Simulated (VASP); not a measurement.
# SmCu (Pm-3m) in VASP: further runs

Runs on SmCu. Level: PBE. Tasks: single point.

All numbers are computed with VASP 6.6.1; they aren't measurements. Logs are shortened: lines on timing, memory, paths and dates and some standing lists are left out, and cuts for length are marked.

## 1. Starting point

It takes space group Pm-3m (No. 221, cubic). The conventional cell has a = 3.522 Å, b = 3.522 Å, c = 3.522 Å, α = 90.00°, β = 90.00°, γ = 90.00°. Sm (site symmetry m-3m) has 8 Cu at 3.05 Å as nearest neighbours. Cu (site symmetry m-3m) has 8 Sm at 3.05 Å as nearest neighbours.

The cell comes from a database or a generator and needn't be the stable form of this composition.

## 2. Single point, PBE, collinear spin, ferromagnetic start

Contents of INCAR:

```
SYSTEM = SmCu
PREC     = Normal         ! precision mode
ENCUT    = 520            ! plane-wave cutoff, eV
EDIFF    = 1E-6           ! SCF threshold, eV
ISMEAR   = 1              ! smearing method
SIGMA    = 0.15           ! smearing width, eV
LREAL    = .FALSE.        ! projectors in reciprocal space
LASPH    = .TRUE.         ! aspherical terms in the spheres
NELM     = 100            ! most SCF steps
ALGO     = Normal         ! electronic algorithm
ISIF     = 2              ! what is computed and relaxed
LWAVE    = .FALSE.        ! write WAVECAR
LCHARG   = .FALSE.        ! write CHGCAR
ISPIN    = 2              ! spin polarisation
MAGMOM   = 5 0.6          ! initial moments
LORBIT   = 11             ! projections on sites
LMAXMIX  = 6              ! l up to which the mixer works
GGA      = PE             ! functional
ADDGRID  = .FALSE.
```

Contents of KPOINTS:

```
Automatic mesh
0
G
  16 16 16
  0 0 0
```

Contents of POSCAR:

```
SmCu
1.0
    3.5215754400      0.0000000000      0.0000000000
    0.0000000000      3.5215754400      0.0000000000
    0.0000000000      0.0000000000      3.5215754400
Sm Cu
1 1
Direct
    0.5000000000      0.5000000000      0.5000000000
    0.0000000000      0.0000000000      0.0000000000
```

Potentials or basis: VASP PAW PBE potentials, release 64 (Sm_3, Cu_pv), 4f in core.

Started as:

```console
> cat potpaw_PBE.64/Sm_3/POTCAR potpaw_PBE.64/Cu_pv/POTCAR > POTCAR
> mpirun -np 1 vasp_std > vasp.out
```

OUTCAR:

```text
SYSTEM = SmCu
   PREC = Normal
   ENCUT = 520
   EDIFF = 1E-6
   ISMEAR = 1
   LREAL = .FALSE.
   LASPH = .TRUE.
   NELM = 100
   ISIF = 2
   ISPIN = 2
   LORBIT = 11
   GGA = PE

 Found    165 irreducible k-points:

 Following reciprocal coordinates:
            Coordinates               Weight
  0.000000  0.000000  0.000000      1.000000
  0.062500  0.000000  0.000000      6.000000
  0.125000  0.000000  0.000000      6.000000
  0.187500  0.000000  0.000000      6.000000
  0.250000  0.000000  0.000000      6.000000
  0.312500  0.000000  0.000000      6.000000
   k-points           NKPTS =    165   k-points in BZ     NKDIM =    165   number of bands    NBANDS=     21
   number of dos      NEDOS =    301   number of ions     NIONS =      2
   total plane-waves  NPLWV =   8000
   dimension x,y,z NGX =    20 NGY =   20 NGZ =   20
   dimension x,y,z NGXF=    40 NGYF=   40 NGZF=   40
   ions per type =               1   1
   NGX,Y,Z   is equivalent  to a cutoff of   9.44,  9.44,  9.44 a.u.
   NGXF,Y,Z  is equivalent  to a cutoff of  18.88, 18.88, 18.88 a.u.
 SYSTEM =  SmCu
   PREC   = normal    normal or accurate (medium, high low for compatibility)
   ISTART =      0    job   : 0-new  1-cont  2-samecut
   ICHARG =      2    charge: 1-file 2-atom 10-const
   ISPIN  =      2    spin polarized calculation?
   LNONCOLLINEAR =      F non collinear calculations
   LSORBIT =      F    spin-orbit coupling
   LASPH  =      T    aspherical Exc in radial PAW
   ENCUT  =  520.0 eV  38.22 Ry    6.18 a.u.   6.55  6.55  6.55*2*pi/ulx,y,z
   NELM   =    100;   NELMIN=  2; NELMDL= -5     # of ELM steps
   EDIFF  = 0.1E-05   stopping-criterion for ELM
   LREAL  =      F    real-space projection
   EDIFFG = 0.1E-04   stopping-criterion for IOM
   NSW    =      0    number of steps for IOM
   IBRION =     -1    ionic relax: 0-MD 1-quasi-New 2-CG
   NFREE  =      0    steps in history (QN), initial steepest desc. (CG)
   ISIF   =      2    stress and relaxation
   ISYM   =      2    0-nonsym 1-usesym 2-fastsym
   POTIM  = 0.5000    time-step for ionic-motion
   TEBEG  =    0.0;   TEEND  =   0.0 temperature during run
   PSTRESS=    0.0 pullay stress
   NELECT =      28.0000    total number of electrons
   NUPDOWN=      -1.0000    fix difference up-down
   EMIN   =  10.00;   EMAX   =-10.00  energy-range for DOS
   EFERMI =   0.00;   METHOD = LEGACY
   ISMEAR =     1;   SIGMA  =   0.15  broadening in eV -4-tet -1-fermi 0-gaus
   EFERMI_NEDOS =   21; number of points for ismear=-14 and -15
   IALGO  =     38    algorithm
   IMIX   =      4    mixing-type and parameters
     AMIX     =   0.40;   BMIX     =  1.00
     AMIX_MAG =   1.60;   BMIX_MAG =  1.00
  volume/ion in A,a.u.               =      21.84       147.36
  Fermi-wavevector in a.u.,A,eV,Ry     =   1.411640  2.667612 27.112690  1.992726
  Thomas-Fermi vector in A             =   2.533470
   LORBIT       =     11    0 simple, 1 ext, 2 COOP (PROOUT), +10 PAW based schemes
   GGA     = PE    functional components
   LHFCALC =     F    Hartree Fock is set to
   AEXX    =    0.0000 exact exchange contribution
   IVDW    =     0    specifies the selected vdW correction
   LEPSILON=     F    determine dielectric tensor
   LRPA    =     F    only Hartree local field effects (RPA)
 spin polarized calculation
 Methfessel and Paxton  Order N= 1 SIGMA  =   0.15
  energy-cutoff  :      520.00
  volume of cell :       43.67
 maximum number of plane-waves:      1208
   NGX = 13   NGY = 13   NGZ = 13

 number of electron      28.0000322 magnetization       0.0005797

 number of electron      28.0000322 magnetization      -0.0001271

 Free energy of the ion-electron system (eV)
  ---------------------------------------------------
  ext. energy  EPLUGINS =         0.00000000
  ---------------------------------------------------
  free energy    TOTEN  =        -8.76165306 eV

  energy without entropy =       -8.76408596  energy(sigma->0) =       -8.76246403

 E-fermi :   4.3734     XC(G=0): -10.8941

 val. band max:        4.3608925759   @ k =   0.3125   0.3125   0.2500
 cond. band min:       4.3739168402   @ k =   0.2500   0.1875   0.0000
 fundamental gap:      0.0130242643
 Fermi energy:         4.3734156761

 spin component 1

 k-point     1 :       0.0000    0.0000    0.0000
  band No.  band energies     occupation
      1     -65.7867      1.00000
      2     -65.7867      1.00000
      3     -65.7867      1.00000
      4     -36.7956      1.00000
      5     -15.9432      1.00000
      6     -15.9432      1.00000
[... 13 lines left out ...]
     20      10.5508      0.00000
     21      10.5508      0.00000

 k-point     2 :       0.0625    0.0000    0.0000
  band No.  band energies     occupation
      1     -65.7869      1.00000
      2     -65.7869      1.00000
      3     -65.7869      1.00000
      4     -36.7938      1.00000
      5     -15.9706      1.00000
      6     -15.9410      1.00000
[... 13 lines left out ...]
     20      10.9955      0.00000
     21      10.9955      0.00000

 k-point     3 :       0.1250    0.0000    0.0000
  band No.  band energies     occupation
      1     -65.7868      1.00000
      2     -65.7867      1.00000
      3     -65.7867      1.00000
      4     -36.7888      1.00000
      5     -16.0478      1.00000
      6     -15.9346      1.00000
[... 13 lines left out ...]
     20      11.7724      0.00000
     21      11.7724      0.00000

 k-point     4 :       0.1875    0.0000    0.0000
  band No.  band energies     occupation
      1     -65.7867      1.00000
      2     -65.7867      1.00000
      3     -65.7866      1.00000
      4     -36.7814      1.00000
      5     -16.1608      1.00000
      6     -15.9251      1.00000
[... 13 lines left out ...]
     20      12.6026      0.00000
     21      12.6026      0.00000

 k-point     5 :       0.2500    0.0000    0.0000
  band No.  band energies     occupation
      1     -65.7866      1.00000
      2     -65.7866      1.00000
      3     -65.7866      1.00000
      4     -36.7725      1.00000
      5     -16.2904      1.00000
      6     -15.9138      1.00000
[... 13 lines left out ...]
     20      13.4423      0.00000
     21      13.4423      0.00000

 k-point     6 :       0.3125    0.0000    0.0000
  band No.  band energies     occupation
      1     -65.7870      1.00000
      2     -65.7868      1.00000
      3     -65.7868      1.00000
      4     -36.7637      1.00000
      5     -16.4164      1.00000
      6     -15.9025      1.00000
[... 13 lines left out ...]
     20      13.8341      0.00000
     21      14.2857      0.00000

 [... further k-points ...]

 spin component 2

 k-point     1 :       0.0000    0.0000    0.0000
  band No.  band energies     occupation
      1     -65.7865      1.00000
      2     -65.7865      1.00000
      3     -65.7865      1.00000
      4     -36.7956      1.00000
      5     -15.9433      1.00000
      6     -15.9433      1.00000
[... 13 lines left out ...]
     20      10.5507      0.00000
     21      10.5507      0.00000

 k-point     2 :       0.0625    0.0000    0.0000
  band No.  band energies     occupation
      1     -65.7867      1.00000
      2     -65.7867      1.00000
      3     -65.7867      1.00000
      4     -36.7939      1.00000
      5     -15.9707      1.00000
      6     -15.9411      1.00000
[... 13 lines left out ...]
     20      10.9954      0.00000
     21      10.9954      0.00000

 k-point     3 :       0.1250    0.0000    0.0000
  band No.  band energies     occupation
      1     -65.7866      1.00000
      2     -65.7865      1.00000
      3     -65.7865      1.00000
      4     -36.7889      1.00000
      5     -16.0479      1.00000
      6     -15.9347      1.00000
[... 13 lines left out ...]
     20      11.7724      0.00000
     21      11.7724      0.00000

 k-point     4 :       0.1875    0.0000    0.0000
  band No.  band energies     occupation
      1     -65.7865      1.00000
      2     -65.7865      1.00000
      3     -65.7864      1.00000
      4     -36.7814      1.00000
      5     -16.1609      1.00000
      6     -15.9252      1.00000
[... 13 lines left out ...]
     20      12.6025      0.00000
     21      12.6025      0.00000

 k-point     5 :       0.2500    0.0000    0.0000
  band No.  band energies     occupation
      1     -65.7864      1.00000
      2     -65.7864      1.00000
      3     -65.7864      1.00000
      4     -36.7726      1.00000
      5     -16.2905      1.00000
      6     -15.9139      1.00000
[... 13 lines left out ...]
     20      13.4423      0.00000
     21      13.4423      0.00000

 k-point     6 :       0.3125    0.0000    0.0000
  band No.  band energies     occupation
      1     -65.7868      1.00000
      2     -65.7866      1.00000
      3     -65.7866      1.00000
      4     -36.7637      1.00000
      5     -16.4165      1.00000
      6     -15.9026      1.00000
[... 13 lines left out ...]
     20      13.8339      0.00000
     21      14.2856      0.00000

 [... further k-points ...]
[... 5 lines left out ...]
  --------------------------------------------------------------------------------------
  -------------------------------------------------------------------------------------
  Total        0.3201472      0.3201472      0.3201472      0.0000000     -0.0000000     -0.0000000
  in kB       11.7448993     11.7448993     11.7448993      0.0000000     -0.0000000     -0.0000000
  external PRESSURE =      11.7448993 kB  Pullay stress =       0.0000000 kB

 VOLUME and BASIS-vectors are now :
 -----------------------------------------------------------------------------
  energy-cutoff  :      520.00
  volume of cell :       43.67
      direct lattice vectors                 reciprocal lattice vectors
     3.521575440  0.000000000  0.000000000     0.283963816  0.000000000  0.000000000
     0.000000000  3.521575440  0.000000000     0.000000000  0.283963816  0.000000000
     0.000000000  0.000000000  3.521575440     0.000000000  0.000000000  0.283963816

 POSITION                                       TOTAL-FORCE (eV/Angst)
 -----------------------------------------------------------------------------------
      1.76079      1.76079      1.76079         0.000000      0.000000      0.000000
      0.00000      0.00000      0.00000         0.000000      0.000000      0.000000
 -----------------------------------------------------------------------------------
    total drift:                               -0.000000      0.000000      0.000000

  FREE ENERGIE OF THE ION-ELECTRON SYSTEM (eV)
  ---------------------------------------------------
  free  energy   TOTEN  =        -8.7616530628 eV

  energy  without entropy=       -8.7640859641  energy(sigma->0) =       -8.76246403

 total charge

# of ion       s       p       d       tot
------------------------------------------
    1        2.208   5.920   0.932   9.059
    2        0.366   6.136   8.836  15.338
--------------------------------------------------
tot          2.574  12.055   9.767  24.397

 magnetization (x)

# of ion       s       p       d       tot
------------------------------------------
    1       -0.000  -0.000  -0.000  -0.000
    2        0.000  -0.000   0.000   0.000
--------------------------------------------------
tot          0.000  -0.000  -0.000  -0.000
```

Wall time 64 s (1 thread of Intel Xeon 6975P-C (Granite Rapids), shared host); peak memory 0.32 GiB.

These settings aren't checked as converged: the numbers below hold their error.

What came out:

```
Free energy                                           : -8.7617 eV
Pressure                                              : 1.2 GPa
Band gap on the k mesh                                : none (metal or under the smearing width)
Net moment                                            : 0.00 μB per cell
Valence electrons inside the program's atomic spheres : Sm 9.06; Cu 15.34
```

Caveat: the magnetic or orbital state may not be the lowest; spin-orbit coupling is left out, which moves the levels of the heavy elements; the 4f electrons are frozen in the core as for a trivalent ion, so they carry no moment and show no levels.

## 3. Single point, PBE, collinear spin, ferromagnetic start

INCAR: that of step 2 with these lines changed.

```diff
@@ -1,3 +1,3 @@
 SYSTEM = SmCu
-PREC     = Normal         ! precision mode
+PREC     = Accurate       ! precision mode
 ENCUT    = 520            ! plane-wave cutoff, eV
@@ -6,3 +6,3 @@
 SIGMA    = 0.15           ! smearing width, eV
-LREAL    = .FALSE.        ! projectors in reciprocal space
+LREAL    = Auto         
 LASPH    = .TRUE.         ! aspherical terms in the spheres
```

KPOINTS is that of step 2.

POSCAR is that of step 2.

Potentials or basis: VASP PAW PBE potentials, release 64 (Sm_3, Cu_pv), 4f in core.

Started as:

```console
> cat potpaw_PBE.64/Sm_3/POTCAR potpaw_PBE.64/Cu_pv/POTCAR > POTCAR
> mpirun -np 1 vasp_std > vasp.out
```

Wall time 3.7 min (1 thread of Intel Xeon 6975P-C (Granite Rapids), shared host); peak memory 0.3 GiB.

The run converged, but some of its settings lie outside the range that counts as converged, so its numbers aren't taken as properties of the crystal.

Results:

| Property | Result |
| --- | --- |
| Free energy | -8.7608 eV |
| Pressure | 1.1 GPa |
| Band gap on the k mesh | none (metal or under the smearing width) |
| Net moment | 0.00 μB per cell |
| Valence electrons inside the program's atomic spheres | Sm 9.06; Cu 15.34 |

Caveat: the magnetic or orbital state may not be the lowest; spin-orbit coupling is left out, which moves the levels of the heavy elements; the 4f electrons are frozen in the core as for a trivalent ion, so they carry no moment and show no levels.

(Part 1 of 2 ends here.)
